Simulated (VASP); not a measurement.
# CdRu3 (I4/mmm) in VASP: single point with PBEsol

Aim: the single point of CdRu3 with PBEsol.

Everything below comes from runs of VASP 6.6.1. Logs are shortened: lines on timing, memory, paths and dates and some standing lists are left out, and cuts for length are marked.

### Step 1. The cell of the first run

It takes space group I4/mmm (No. 139, tetragonal). Conventional cell: a = 4.186 Å, b = 4.186 Å, c = 8.412 Å, α = 90.00°, β = 90.00°, γ = 90.00°. Cd (site symmetry 4/mmm) has 12 Ru at 2.96 to 2.97 Å within 3.9 Å. Within 3.9 Å of Ru (site symmetry -4m2) lie 8 Ru at 2.96 to 2.97 Å and 4 Cd at 2.97 Å. Within 3.9 Å of Ru (site symmetry 4/mmm) lie 4 Cd at 2.96 Å and 8 Ru at 2.97 Å.

### Step 2. Single point, PBEsol (Ag replaced by Ru, lengths x 1.003, strained)

INCAR reads:

```
SYSTEM = CdRu3
PREC = Accurate
ENCUT = 520
EDIFF = 1E-6
ISMEAR = 0
SIGMA = 0.1
LREAL = .False.
LASPH = .True.
NELM = 100
ALGO = Normal
ISIF = 2
LWAVE = .False.
LCHARG = .False.
GGA = PS
NBANDS = 35
```

KPOINTS reads:

```
regular mesh
0
Gamma
  6 6 6
  0 0 0
```

POSCAR reads:

```
CdRu3
1.0
   -2.0928110860      2.0928110860      4.2061803087
    2.0928110860     -2.0928110860      4.2061803087
    2.0928110860      2.0928110860     -4.2061803087
Cd Ru
1 3
Direct
    0.0000000000      0.0000000000      0.0000000000
    0.7500000000      0.2500000000      0.5000000000
    0.2500000000      0.7500000000      0.5000000000
    0.5000000000      0.5000000000      0.0000000000
```

Potentials or basis: VASP PAW PBE potentials, release 64 (Cd, Ru_pv).

On the command line:

```console
$ cat potpaw_PBE.64/Cd/POTCAR potpaw_PBE.64/Ru_pv/POTCAR > POTCAR
$ mpirun -np 1 vasp_std > vasp.out
```

OUTCAR:

```text
SYSTEM = CdRu3
   PREC = Accurate
   ENCUT = 520
   EDIFF = 1E-6
   ISMEAR = 0
   LREAL = .False.
   LASPH = .True.
   NELM = 100
   ISIF = 2
   GGA = PS

 ion  position               nearest neighbor table
   1  0.000  0.000  0.000-   4 2.96   4 2.96   4 2.96   4 2.96   3 2.97   2 2.97   3 2.97   3 2.97
                             2 2.97   2 2.97   3 2.97   2 2.97
   2  0.750  0.250  0.500-   3 2.96   3 2.96   3 2.96   3 2.96   4 2.97   1 2.97   4 2.97   1 2.97
                             4 2.97   4 2.97   1 2.97   1 2.97
   3  0.250  0.750  0.500-   2 2.96   2 2.96   2 2.96   2 2.96   4 2.97   1 2.97   4 2.97   4 2.97
                             1 2.97   1 2.97   4 2.97   1 2.97
   4  0.500  0.500  0.000-   1 2.96   1 2.96   1 2.96   1 2.96   3 2.97   2 2.97   3 2.97   2 2.97
                             3 2.97   3 2.97   2 2.97   2 2.97

  LATTYP: Found a body centered tetragonal cell.
 ALAT       =     4.1856221720
 C/A-ratio  =     2.0098232166

  Lattice vectors:

 A1 = (  -2.0928110860,   2.0928110860,   4.2061803087)
 A2 = (   2.0928110860,  -2.0928110860,   4.2061803087)
 A3 = (   2.0928110860,   2.0928110860,  -4.2061803087)

Analysis of symmetry for initial positions (statically):
=====================================================================
 Subroutine PRICEL returns:
 Original cell was already a primitive cell.

 Routine SETGRP: Setting up the symmetry group for a
 body centered tetragonal supercell.

 Subroutine GETGRP returns: Found 16 space group operations
 (whereof 16 operations were pure point group operations)
 out of a pool of 16 trial point group operations.

The static configuration has the point symmetry D_4h.

Analysis of symmetry for dynamics (positions and initial velocities):
=====================================================================
 Subroutine PRICEL returns:
 Original cell was already a primitive cell.

 Routine SETGRP: Setting up the symmetry group for a
 body centered tetragonal supercell.

 Subroutine GETGRP returns: Found 16 space group operations
 (whereof 16 operations were pure point group operations)
 out of a pool of 16 trial point group operations.

The dynamic configuration has the point symmetry D_4h.

 Subroutine INISYM returns: Found 16 space group operations
 (whereof 16 operations are pure point group operations),
 and found     1 'primitive' translations

----------------------------------------------------------------------------------------

                                     Primitive cell

  volume of cell :      73.6899

[... 95 lines left out ...]
   NSW    =      0    number of steps for IOM
   IBRION =     -1    ionic relax: 0-MD 1-quasi-New 2-CG
   NFREE  =      0    steps in history (QN), initial steepest desc. (CG)
   ISIF   =      2    stress and relaxation
   ISYM   =      2    0-nonsym 1-usesym 2-fastsym
   POTIM  = 0.5000    time-step for ionic-motion
   TEBEG  =    0.0;   TEEND  =   0.0 temperature during run
   PSTRESS=    0.0 pullay stress
   NELECT =      54.0000    total number of electrons
   NUPDOWN=      -1.0000    fix difference up-down
   EMIN   =  10.00;   EMAX   =-10.00  energy-range for DOS
   EFERMI =   0.00;   METHOD = LEGACY
   ISMEAR =     0;   SIGMA  =   0.10  broadening in eV -4-tet -1-fermi 0-gaus
   EFERMI_NEDOS =   21; number of points for ismear=-14 and -15
   IALGO  =     38    algorithm
   IMIX   =      4    mixing-type and parameters
     AMIX     =   0.40;   BMIX     =  1.00
     AMIX_MAG =   1.60;   BMIX_MAG =  1.00
  volume/ion in A,a.u.               =      18.42       124.32
  Fermi-wavevector in a.u.,A,eV,Ry     =   1.475945  2.789131 29.639108  2.178413
  Thomas-Fermi vector in A             =   2.590532
   LORBIT       =      0    0 simple, 1 ext, 2 COOP (PROOUT), +10 PAW based schemes
   GGA     = PS    functional components
   LHFCALC =     F    Hartree Fock is set to
   AEXX    =    0.0000 exact exchange contribution
   IVDW    =     0    specifies the selected vdW correction
   LEPSILON=     F    determine dielectric tensor
   LRPA    =     F    only Hartree local field effects (RPA)
 non-spin polarized calculation
 Gauss-broadening in eV      SIGMA  =   0.10
  energy-cutoff  :      520.00
  volume of cell :       73.69
 maximum number of plane-waves:      1999
 NGX is ok and might be reduce to    40
   NGX = 19   NGY = 19   NGZ = 19

 number of electron      53.9999997 magnetization

 Free energy of the ion-electron system (eV)
  ---------------------------------------------------
  ext. energy  EPLUGINS =         0.00000000
  ---------------------------------------------------
  free energy    TOTEN  =       -27.78303690 eV

  energy without entropy =      -27.73363139  energy(sigma->0) =      -27.75833415

 E-fermi :   6.5413     XC(G=0): -12.3500

 val. band max:        6.5311936156   @ k =   0.1667   0.1667   0.0000
 cond. band min:       6.5443530610   @ k =  -0.3333   0.3333   0.0000
 fundamental gap:      0.0131594454
 Fermi energy:         6.5412915347

 k-point     1 :       0.0000    0.0000    0.0000
  band No.  band energies     occupation
      1     -35.8722      2.00000
      2     -35.7652      2.00000
      3     -35.7652      2.00000
      4     -35.7003      2.00000
      5     -35.7003      2.00000
      6     -35.6066      2.00000
[... 901 lines left out ...]
     34      13.2823      0.00000
     35      14.8284      0.00000

 [... further k-points ...]

------------------------ aborting loop because EDIFF is reached ----------------------------------------

  FORCE on cell =-STRESS in cart. coord.  units (eV):
  Direction    XX          YY          ZZ          XY          YZ          ZX
  --------------------------------------------------------------------------------------
  -------------------------------------------------------------------------------------
  Total      -15.3401473    -15.3401473    -13.5938904      0.0000000     -0.0000000      0.0000000
  in kB     -333.5279081   -333.5279081   -295.5605150      0.0000000     -0.0000000      0.0000000
  external PRESSURE =    -320.8721104 kB  Pullay stress =       0.0000000 kB

 VOLUME and BASIS-vectors are now :
 -----------------------------------------------------------------------------
  energy-cutoff  :      520.00
  volume of cell :       73.69
      direct lattice vectors                 reciprocal lattice vectors
    -2.092811086  2.092811086  4.206180309     0.000000000  0.238913108  0.118872698
     2.092811086 -2.092811086  4.206180309     0.238913108  0.000000000  0.118872698
     2.092811086  2.092811086 -4.206180309     0.238913108  0.238913108  0.000000000

 POSITION                                       TOTAL-FORCE (eV/Angst)
 -----------------------------------------------------------------------------------
      0.00000      0.00000      0.00000        -0.000000      0.000000      0.000000
      0.00000      2.09281      2.10309        -0.000000      0.000000     -0.000000
      2.09281      0.00000      2.10309         0.000000     -0.000000      0.000000
      0.00000      0.00000      4.20618        -0.000000      0.000000      0.000000
 -----------------------------------------------------------------------------------
    total drift:                               -0.000000     -0.000000      0.000000

  FREE ENERGIE OF THE ION-ELECTRON SYSTEM (eV)
  ---------------------------------------------------
  free  energy   TOTEN  =       -27.7830369019 eV

  energy  without entropy=      -27.7336313883  energy(sigma->0) =      -27.75833415
```

OSZICAR:

```text
N       E                     dE             d eps       ncg     rms          rms(c)
DAV:   1     0.584059916118E+03    0.58406E+03   -0.32523E+04  2140   0.163E+03
DAV:   2    -0.118490102391E+02   -0.59591E+03   -0.58242E+03  2200   0.491E+02
DAV:   3    -0.296125303297E+02   -0.17764E+02   -0.17293E+02  2347   0.915E+01
DAV:   4    -0.298104084658E+02   -0.19788E+00   -0.19743E+00  2431   0.835E+00
DAV:   5    -0.298139573521E+02   -0.35489E-02   -0.35486E-02  2342   0.110E+00    0.130E+01
DAV:   6    -0.280522092818E+02    0.17617E+01   -0.86729E+00  2175   0.199E+01    0.576E+00
DAV:   7    -0.298494519007E+02   -0.17972E+01   -0.11800E+01  2189   0.156E+01    0.156E+01
DAV:   8    -0.278181721097E+02    0.20313E+01   -0.83004E+00  2195   0.992E+00    0.301E+00
DAV:   9    -0.277854139061E+02    0.32758E-01   -0.88167E-02  2169   0.171E+00    0.103E+00
DAV:  10    -0.277830697639E+02    0.23441E-02   -0.68137E-03  2593   0.550E-01    0.142E-01
DAV:  11    -0.277830232383E+02    0.46526E-04   -0.40771E-04  2330   0.125E-01    0.701E-02
DAV:  12    -0.277830339224E+02   -0.10684E-04   -0.57879E-05  2520   0.532E-02    0.180E-02
DAV:  13    -0.277830368390E+02   -0.29167E-05   -0.63416E-06  2215   0.215E-02    0.648E-03
DAV:  14    -0.277830369019E+02   -0.62835E-07   -0.13227E-06  1152   0.773E-03
   1 F= -.27783037E+02 E0= -.27758334E+02  d E =-.494055E-01
```

It took 46 s on 1 thread of Intel Xeon 6975P-C (Granite Rapids), shared host; peak memory 0.26 GiB.

Results:

```yaml
Free_energy: -27.7830 eV
Pressure: -32.1 GPa
Band_gap_on_the_k_mesh: zero (band 27 reaches 7.11 eV, above the bottom of band 28 at 6.19 eV)
```

Levels at points of the mesh, in eV from the Fermi level:
| k point | band 25 | band 26 | band 27 | band 28 | band 29 | band 30 |
| --- | --- | --- | --- | --- | --- | --- |
| (0.00, 0.00, 0.00) | -0.15 | -0.13 | 0.57 | 0.57 | 0.64 | 1.51 |
| (0.50, 0.00, 0.00) | -0.84 | -0.37 | -0.36 | -0.35 | -0.26 | 0.81 |
| (0.50, 0.50, 0.00) | -0.39 | -0.02 | 0.02 | 0.13 | 0.45 | 0.76 |
| (0.50, 0.50, 0.50) | -0.37 | 0.10 | 0.55 | 0.89 | 0.89 | 1.04 |

Caveat: the cell differs from its parent crystal (Ag replaced by Ru, lengths x 1.003, strained); the PAW data sets were made with another functional, which shifts forces and pressure a little.
